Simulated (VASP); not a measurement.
# ThSb (Fm-3m) in VASP: further runs

The runs below take ThSb through single point, relaxation of cell and atoms, with r2SCAN.

Program: VASP 6.6.1. These are calculated values, not measurements. Logs are shortened: lines on timing, memory, paths and dates and some standing lists are left out, and cuts for length are marked.

**1. The cell of the first run**

The structure is cubic, space group Fm-3m (No. 225). The conventional cell has a = 6.375 Å, b = 6.375 Å, c = 6.375 Å, α = 90.00°, β = 90.00°, γ = 90.00°. Th (site symmetry m-3m) has 6 Sb at 3.19 Å as nearest neighbours. Sb (site symmetry m-3m) has 6 Th at 3.19 Å as nearest neighbours.

**2. Single point, r2SCAN (cell and atoms relaxed from 1.0 times the given volume)**

Input file POSCAR:

```
ThSb
1.0
    0.0000000000      3.1877340058      3.1877340058
    3.1877340058      0.0000000000      3.1877340058
    3.1877340058      3.1877340058      0.0000000000
Th Sb
1 1
Direct
    0.0000000000      0.0000000000      0.0000000000
    0.5000000000      0.5000000000      0.5000000000
```

Input file INCAR.step1:

```
SYSTEM = ThSb
PREC = Accurate
ENCUT = 520
ISMEAR = -1
SIGMA = 0.05
LREAL = .FALSE.
LASPH = .TRUE.
NELM = 100
NBANDS = 16
GGA = PE
ALGO = Normal
EDIFF = 1E-4
LWAVE = .TRUE.
LCHARG = .FALSE.
```

Input file INCAR.step2:

```
SYSTEM = ThSb
PREC = Accurate
ENCUT = 520
EDIFF = 1E-6
ISMEAR = -1
SIGMA = 0.05
LREAL = .FALSE.
LASPH = .TRUE.
NELM = 100
ALGO = Normal
ISIF = 2
LWAVE = .FALSE.
LCHARG = .FALSE.
METAGGA = R2SCAN
LMIXTAU = .TRUE.
NBANDS = 16
ISTART = 1
```

Input file KPOINTS:

```
regular mesh
0
G
  9 9 9
  0 0 0
```

Potentials or basis: VASP PAW PBE potentials, release 64 (Th, Sb).

Command:

```sh
> cat potpaw_PBE.64/Th/POTCAR potpaw_PBE.64/Sb/POTCAR > POTCAR
> cp INCAR.step1 INCAR
> mpirun -np 1 vasp_std > vasp.out
> cp INCAR.step2 INCAR
> mpirun -np 1 vasp_std > vasp.out
```

OUTCAR:

```text
SYSTEM = ThSb
   PREC = Accurate
   ENCUT = 520
   EDIFF = 1E-6
   ISMEAR = -1
   LREAL = .FALSE.
   LASPH = .TRUE.
   NELM = 100
   ISIF = 2
   METAGGA = R2SCAN
   ISTART = 1

 ion  position               nearest neighbor table
   1  0.000  0.000  0.000-   2 3.19   2 3.19   2 3.19   2 3.19   2 3.19   2 3.19
   2  0.500  0.500  0.500-   1 3.19   1 3.19   1 3.19   1 3.19   1 3.19   1 3.19

  LATTYP: Found a face centered cubic cell.
 ALAT       =     6.3754680116

  Lattice vectors:

 A1 = (   0.0000000000,   3.1877340058,   3.1877340058)
 A2 = (   3.1877340058,   0.0000000000,   3.1877340058)
 A3 = (   3.1877340058,   3.1877340058,   0.0000000000)

Analysis of symmetry for initial positions (statically):
=====================================================================
 Subroutine PRICEL returns:
 Original cell was already a primitive cell.

 Routine SETGRP: Setting up the symmetry group for a
 face centered cubic supercell.

 Subroutine GETGRP returns: Found 48 space group operations
 (whereof 48 operations were pure point group operations)
 out of a pool of 48 trial point group operations.

The static configuration has the point symmetry O_h .

Analysis of symmetry for dynamics (positions and initial velocities):
=====================================================================
 Subroutine PRICEL returns:
 Original cell was already a primitive cell.

 Routine SETGRP: Setting up the symmetry group for a
 face centered cubic supercell.

 Subroutine GETGRP returns: Found 48 space group operations
 (whereof 48 operations were pure point group operations)
 out of a pool of 48 trial point group operations.

The dynamic configuration has the point symmetry O_h .

 Subroutine INISYM returns: Found 48 space group operations
 (whereof 48 operations are pure point group operations),
 and found     1 'primitive' translations

----------------------------------------------------------------------------------------

                                     Primitive cell

  volume of cell :      64.7853

  direct lattice vectors                    reciprocal lattice vectors
     0.000000000  3.187734006  3.187734006    -0.156851230  0.156851230  0.156851230
     3.187734006  0.000000000  3.187734006     0.156851230 -0.156851230  0.156851230
     3.187734006  3.187734006  0.000000000     0.156851230  0.156851230 -0.156851230

  length of vectors
     4.508136664  4.508136664  4.508136664     0.271674300  0.271674300  0.271674300

  position of ions in fractional coordinates (direct lattice)
     0.000000000  0.000000000  0.000000000
     0.500000000  0.500000000  0.500000000

  ion indices of the primitive-cell ions
   primitive index   ion index
                 1           1
                 2           2

----------------------------------------------------------------------------------------

 KPOINTS: regular mesh

Automatic generation of k-mesh.
 Grid dimensions read from file:
 generate k-points for:    9    9    9

 Generating k-lattice:

  Cartesian coordinates                     Fractional coordinates (reciprocal lattice)
    -0.017427914  0.017427914  0.017427914     0.111111111  0.000000000  0.000000000
     0.017427914 -0.017427914  0.017427914     0.000000000  0.111111111  0.000000000
     0.017427914  0.017427914 -0.017427914     0.000000000  0.000000000  0.111111111

  Length of vectors
     0.030186033  0.030186033  0.030186033

  Shift w.r.t. Gamma in fractional coordinates (k-lattice)
     0.000000000  0.000000000  0.000000000

 Subroutine IBZKPT returns following result:
 ===========================================

 Found     35 irreducible k-points:

 Following reciprocal coordinates:
            Coordinates               Weight
  0.000000  0.000000  0.000000      1.000000
  0.111111  0.000000  0.000000      8.000000
  0.222222  0.000000  0.000000      8.000000
  0.333333  0.000000  0.000000      8.000000
  0.444444  0.000000  0.000000      8.000000
  0.111111  0.111111  0.000000      6.000000
[... 16 lines left out ...]
 -0.333333  0.333333  0.000000     12.000000
  0.444444  0.444444  0.000000      6.000000
 [... further k-points ...]
   k-points           NKPTS =     35   k-points in BZ     NKDIM =     35   number of bands    NBANDS=     16
   number of dos      NEDOS =    301   number of ions     NIONS =      2
   total plane-waves  NPLWV =  46656
   dimension x,y,z NGX =    36 NGY =   36 NGZ =   36
   dimension x,y,z NGXF=    72 NGYF=   72 NGZF=   72
   ions per type =               1   1
   NGX,Y,Z   is equivalent  to a cutoff of  13.28, 13.28, 13.28 a.u.
   NGXF,Y,Z  is equivalent  to a cutoff of  26.55, 26.55, 26.55 a.u.
 SYSTEM =  ThSb
   PREC   = accura    normal or accurate (medium, high low for compatibility)
   ISTART =      1    job   : 0-new  1-cont  2-samecut
   ICHARG =      0    charge: 1-file 2-atom 10-const
   ISPIN  =      1    spin polarized calculation?
   LNONCOLLINEAR =      F non collinear calculations
   LSORBIT =      F    spin-orbit coupling
   LASPH  =      T    aspherical Exc in radial PAW
   ENCUT  =  520.0 eV  38.22 Ry    6.18 a.u.   8.38  8.38  8.38*2*pi/ulx,y,z
   NELM   =    100;   NELMIN=  2; NELMDL=  0     # of ELM steps
   EDIFF  = 0.1E-05   stopping-criterion for ELM
   LREAL  =      F    real-space projection
   EDIFFG = 0.1E-04   stopping-criterion for IOM
   NSW    =      0    number of steps for IOM
   IBRION =     -1    ionic relax: 0-MD 1-quasi-New 2-CG
   NFREE  =      0    steps in history (QN), initial steepest desc. (CG)
   ISIF   =      2    stress and relaxation
   ISYM   =      2    0-nonsym 1-usesym 2-fastsym
   POTIM  = 0.5000    time-step for ionic-motion
   TEBEG  =    0.0;   TEEND  =   0.0 temperature during run
   PSTRESS=    0.0 pullay stress
   NELECT =      17.0000    total number of electrons
   NUPDOWN=      -1.0000    fix difference up-down
   EMIN   =  10.00;   EMAX   =-10.00  energy-range for DOS
   EFERMI =   0.00;   METHOD = LEGACY
   ISMEAR =    -1;   SIGMA  =   0.05  broadening in eV -4-tet -1-fermi 0-gaus
   EFERMI_NEDOS =   21; number of points for ismear=-14 and -15
   IALGO  =     38    algorithm
   IMIX   =      4    mixing-type and parameters
     AMIX     =   0.40;   BMIX     =  1.00
     AMIX_MAG =   1.60;   BMIX_MAG =  1.00
  volume/ion in A,a.u.               =      32.39       218.60
  Fermi-wavevector in a.u.,A,eV,Ry     =   1.048091  1.980605 14.945933  1.098495
  Thomas-Fermi vector in A             =   2.182998
   LORBIT       =      0    0 simple, 1 ext, 2 COOP (PROOUT), +10 PAW based schemes
   METAGGA = R2SCAN    functional components
   LHFCALC =     F    Hartree Fock is set to
   AEXX    =    0.0000 exact exchange contribution
   IVDW    =     0    specifies the selected vdW correction
   LEPSILON=     F    determine dielectric tensor
   LRPA    =     F    only Hartree local field effects (RPA)
 non-spin polarized calculation
  energy-cutoff  :      520.00
  volume of cell :       64.79
 maximum number of plane-waves:      1807
 NGX is ok and might be reduce to    36
   NGX = 17   NGY = 17   NGZ = 17

 number of electron      16.9999999 magnetization

 Free energy of the ion-electron system (eV)
  ---------------------------------------------------
  ext. energy  EPLUGINS =         0.00000000
  ---------------------------------------------------
  free energy    TOTEN  =      -101.36427191 eV

  energy without entropy =     -101.35420158  energy(sigma->0) =     -101.35923674

 E-fermi :   7.5735     XC(G=0): -10.6094

 val. band max:        7.5693943396   @ k =   0.1111   0.0000   0.0000
 cond. band min:       7.6148909256   @ k =  -0.1111   0.1111   0.0000
 fundamental gap:      0.0454965860
 Fermi energy:         7.5734832328

 k-point     1 :       0.0000    0.0000    0.0000
  band No.  band energies     occupation
      1     -34.1197      2.00000
      2     -11.4391      2.00000
      3     -11.4391      2.00000
      4     -11.4391      2.00000
      5      -3.4013      2.00000
      6       6.1383      2.00000
[... 8 lines left out ...]
     15       9.6002      0.00000
     16       9.6002      0.00000

 k-point     2 :       0.1111    0.0000    0.0000
  band No.  band energies     occupation
      1     -34.1181      2.00000
      2     -11.4980      2.00000
      3     -11.4409      2.00000
      4     -11.4409      2.00000
      5      -3.2179      2.00000
      6       5.4914      2.00000
[... 8 lines left out ...]
     15       9.6041      0.00000
     16       9.6282      0.00000

 k-point     3 :       0.2222    0.0000    0.0000
  band No.  band energies     occupation
      1     -34.1142      2.00000
      2     -11.6405      2.00000
      3     -11.4455      2.00000
      4     -11.4455      2.00000
      5      -2.7254      2.00000
      6       4.3002      2.00000
[... 8 lines left out ...]
     15       9.6142      0.00000
     16       9.7170      0.00000

 k-point     4 :       0.3333    0.0000    0.0000
  band No.  band energies     occupation
      1     -34.1097      2.00000
      2     -11.7926      2.00000
      3     -11.4506      2.00000
      4     -11.4506      2.00000
      5      -2.0844      2.00000
      6       3.1777      2.00000
[... 8 lines left out ...]
     15       9.6257      0.00000
     16       9.8788      0.00000

 k-point     5 :       0.4444    0.0000    0.0000
  band No.  band energies     occupation
      1     -34.1068      2.00000
      2     -11.8870      2.00000
      3     -11.4540      2.00000
      4     -11.4540      2.00000
      5      -1.5740      2.00000
      6       2.4412      2.00000
[... 8 lines left out ...]
     15       9.6332      0.00000
     16      10.0778      0.00000

 k-point     6 :       0.1111    0.1111    0.0000
  band No.  band energies     occupation
      1     -34.1176      2.00000
      2     -11.4901      2.00000
      3     -11.4548      2.00000
      4     -11.4548      2.00000
      5      -3.1697      2.00000
      6       5.0028      2.00000
[... 8 lines left out ...]
     15       9.6013      0.00000
     16       9.6410      0.00000

 k-point     7 :       0.2222    0.1111    0.0000
  band No.  band energies     occupation
      1     -34.1144      2.00000
      2     -11.5949      2.00000
      3     -11.4687      2.00000
      4     -11.4561      2.00000
      5      -2.8194      2.00000
      6       4.2068      2.00000
[... 8 lines left out ...]
     15       9.6005      0.00000
     16       9.7102      0.00000

 k-point     8 :       0.3333    0.1111    0.0000
  band No.  band energies     occupation
      1     -34.1101      2.00000
      2     -11.7375      2.00000
      3     -11.4761      2.00000
      4     -11.4625      2.00000
      5      -2.2906      2.00000
      6       3.4285      2.00000
[... 8 lines left out ...]
     15       9.5949      0.00000
     16       9.8373      0.00000

 k-point     9 :       0.4444    0.1111    0.0000
  band No.  band energies     occupation
      1     -34.1067      2.00000
      2     -11.8453      2.00000
      3     -11.4770      2.00000
      4     -11.4736      2.00000
      5      -1.7946      2.00000
      6       2.7823      2.00000
[... 8 lines left out ...]
     15       9.5876      0.00000
     16      10.0329      0.00000
[... 172 lines left out ...]
 k-point    19 :      -0.2222    0.2222    0.0000
  band No.  band energies     occupation
      1     -34.1080      2.00000
      2     -11.7433      2.00000
      3     -11.5622      2.00000
      4     -11.4452      2.00000
      5      -2.0931      2.00000
      6       3.1669      2.00000
[... 8 lines left out ...]
     15       9.5551      0.00000
     16       9.9670      0.00000

 k-point    20 :       0.3333    0.3333    0.0000
  band No.  band energies     occupation
      1     -34.1060      2.00000
      2     -11.7098      2.00000
      3     -11.5407      2.00000
      4     -11.5407      2.00000
      5      -2.5090      2.00000
      6       3.8085      2.00000
[... 8 lines left out ...]
     15       9.5852      0.00000
     16      10.0350      0.00000

 k-point    21 :       0.4444    0.3333    0.0000
  band No.  band energies     occupation
      1     -34.1034      2.00000
      2     -11.7490      2.00000
      3     -11.5723      2.00000
      4     -11.5499      2.00000
      5      -2.4502      2.00000
      6       4.1254      2.00000
[... 8 lines left out ...]
     15       9.5479      0.00000
     16      10.1572      0.00000

 k-point    22 :      -0.4444    0.3333    0.0000
  band No.  band energies     occupation
      1     -34.1021      2.00000
      2     -11.7482      2.00000
      3     -11.6367      2.00000
      4     -11.5351      2.00000
      5      -2.2702      2.00000
      6       4.1000      2.00000
[... 8 lines left out ...]
     15       9.5203      0.00000
     16      10.0975      0.00000

 k-point    23 :      -0.3333    0.3333    0.0000
  band No.  band energies     occupation
      1     -34.1027      2.00000
      2     -11.7310      2.00000
      3     -11.6793      2.00000
      4     -11.5030      2.00000
      5      -2.0343      2.00000
      6       3.4694      2.00000
[... 8 lines left out ...]
     15       9.5189      0.00000
     16      10.0985      0.00000

 k-point    24 :       0.4444    0.4444    0.0000
  band No.  band energies     occupation
      1     -34.1019      2.00000
      2     -11.7677      2.00000
      3     -11.5708      2.00000
      4     -11.5708      2.00000
      5      -2.6009      2.00000
      6       4.6383      2.00000
[... 8 lines left out ...]
     15       9.5582      0.00000
     16      10.3032      0.00000

 [... further k-points ...]

------------------------ aborting loop because EDIFF is reached ----------------------------------------

  FORCE on cell =-STRESS in cart. coord.  units (eV):
  Direction    XX          YY          ZZ          XY          YZ          ZX
  --------------------------------------------------------------------------------------
  -------------------------------------------------------------------------------------
  Total        0.0135987      0.0135987      0.0135987     -0.0000000     -0.0000000      0.0000000
  in kB        0.3363031      0.3363031      0.3363031     -0.0000000     -0.0000000      0.0000000
  external PRESSURE =       0.3363031 kB  Pullay stress =       0.0000000 kB

 VOLUME and BASIS-vectors are now :
 -----------------------------------------------------------------------------
  energy-cutoff  :      520.00
  volume of cell :       64.79
      direct lattice vectors                 reciprocal lattice vectors
     0.000000000  3.187734006  3.187734006    -0.156851230  0.156851230  0.156851230
     3.187734006  0.000000000  3.187734006     0.156851230 -0.156851230  0.156851230
     3.187734006  3.187734006  0.000000000     0.156851230  0.156851230 -0.156851230

 POSITION                                       TOTAL-FORCE (eV/Angst)
 -----------------------------------------------------------------------------------
      0.00000      0.00000      0.00000         0.000000      0.000000      0.000000
      3.18773      3.18773      3.18773        -0.000000     -0.000000     -0.000000
 -----------------------------------------------------------------------------------
    total drift:                               -0.000000      0.000000      0.000000

  FREE ENERGIE OF THE ION-ELECTRON SYSTEM (eV)
  ---------------------------------------------------
  free  energy   TOTEN  =      -101.3642719059 eV

  energy  without entropy=     -101.3542015804  energy(sigma->0) =     -101.35923674
```

Run time: 3.6 min. Hardware: 1 thread of Intel Xeon Platinum 8375C at 2.90GHz (Ice Lake), shared host; peak memory 0.24 GiB.

What came out:

- Free energy: -101.3643 eV
- Pressure: 0.0 GPa
- Band gap on the k mesh: none (metal or under the smearing width)

Levels at points of the mesh, in eV from the Fermi level:
```
           k point  band 6  band 7  band 8  band 9  band 10  band 11  band 12  band 13
(0.00, 0.00, 0.00)   -1.44   -1.44   -1.44   -0.01    -0.01    -0.01     0.79     0.79
```

Caveat: the PAW data sets were made with another functional, which shifts forces and pressure a little; spin-orbit coupling is left out, which moves the levels of the heavy elements.

**3. Relaxation of cell and atoms, r2SCAN (cell and atoms relaxed from 1.0 times the given volume)**

Input file POSCAR:

```
ThSb
1.0
    0.0000000000      3.1590000000      3.1590000000
    3.1590000000      0.0000000000      3.1590000000
    3.1590000000      3.1590000000      0.0000000000
Th Sb
1 1
Direct
    0.0000000000      0.0000000000      0.0000000000
    0.5000000000      0.5000000000      0.5000000000
```

Input file INCAR.step1:

```
PREC     = Accurate       # precision mode
ENCUT    = 600            # plane-wave cutoff, eV
ISMEAR   = -1             # smearing method
SIGMA    = 0.05           # smearing width, eV
LREAL    = False          # projectors in reciprocal space
LASPH    = True           # aspherical terms in the spheres
NELM     = 100            # most SCF steps
GGA      = PE             # functional
ALGO     = Normal         # electronic algorithm
EDIFF    = 1E-4           # SCF threshold, eV
LWAVE    = True           # write WAVECAR
LCHARG   = False          # write CHGCAR
```

Input file INCAR.step2:

```
PREC     = Accurate       # precision mode
ENCUT    = 600            # plane-wave cutoff, eV
EDIFF    = 1E-6           # SCF threshold, eV
ISMEAR   = -1             # smearing method
SIGMA    = 0.05           # smearing width, eV
LREAL    = False          # projectors in reciprocal space
LASPH    = True           # aspherical terms in the spheres
NELM     = 100            # most SCF steps
ALGO     = Normal         # electronic algorithm
ISIF     = 3              # what is computed and relaxed
LWAVE    = False          # write WAVECAR
LCHARG   = False          # write CHGCAR
METAGGA  = R2SCAN         # meta-GGA
LMIXTAU  = True         
IBRION   = 2              # ionic algorithm
NSW      = 100            # ionic steps
EDIFFG   = -0.005         # ionic threshold
ISTART   = 1
```

Input file KPOINTS:

```
Automatic mesh
0
Gamma
  9 9 9
```

Potentials or basis: VASP PAW PBE potentials, release 64 (Th, Sb).

Command:

```sh
> cat potpaw_PBE.64/Th/POTCAR potpaw_PBE.64/Sb/POTCAR > POTCAR
> cp INCAR.step1 INCAR
> mpirun -np 1 vasp_std > vasp.out
> cp INCAR.step2 INCAR
> mpirun -np 1 vasp_std > vasp.out
```

It took 6.8 min on 1 thread of Intel Xeon Platinum 8375C at 2.90GHz (Ice Lake), shared host; peak memory 0.27 GiB.

It converged, with:

```
Free energy                            : -101.3655 eV
Relaxed volume                         : 32.42 Å³/atom
Relaxed cell                           : a = 4.509 Å, b = 4.509 Å, c = 4.509 Å, α = 60.00°, β = 60.00°, γ = 60.00°
Space group after relaxing (to 0.05 Å) : Fm-3m (No. 225)
Energy gained by relaxing              : 6.6 meV/atom
Ionic steps                            : 3
Pressure after relaxing                : 0.0 GPa
Band gap on the k mesh                 : none (metal or under the smearing width)
```

Step by step:
```csv
step,energy change (eV),largest force (eV/Å),pressure (GPa),volume (Å³)
1,0.0000,0.0000,2.46,63.05
2,0.0151,0.0000,-3.17,67.57
3,-0.0132,0.0000,-0.02,64.83
```

Final structure:
```cif
data_structure
_symmetry_space_group_name_H-M 'P 1'
_symmetry_Int_Tables_number 1
_cell_length_a 4.5093
_cell_length_b 4.5093
_cell_length_c 4.5093
_cell_angle_alpha 60.000
_cell_angle_beta 60.000
_cell_angle_gamma 60.000
_cell_volume 64.83
loop_
_atom_site_label
_atom_site_type_symbol
_atom_site_fract_x
_atom_site_fract_y
_atom_site_fract_z
_atom_site_occupancy
Th1 Th 0.00000 0.00000 0.00000 1
Sb1 Sb 0.50000 0.50000 0.50000 1
```

Levels at points of the mesh, in eV from the Fermi level:
| k point | band 5 | band 6 | band 7 | band 8 | band 9 | band 10 | band 11 | band 12 |
| --- | --- | --- | --- | --- | --- | --- | --- | --- |
| (0.00, 0.00, 0.00) | -10.97 | -1.44 | -1.44 | -1.44 | -0.01 | -0.01 | -0.01 | 0.79 |

Caveat: the PAW data sets were made with another functional, which shifts forces and pressure a little; spin-orbit coupling is left out, which moves the levels of the heavy elements. Zero-point motion and thermal expansion aren't in these numbers.

(Part 1 of 2 ends here.)
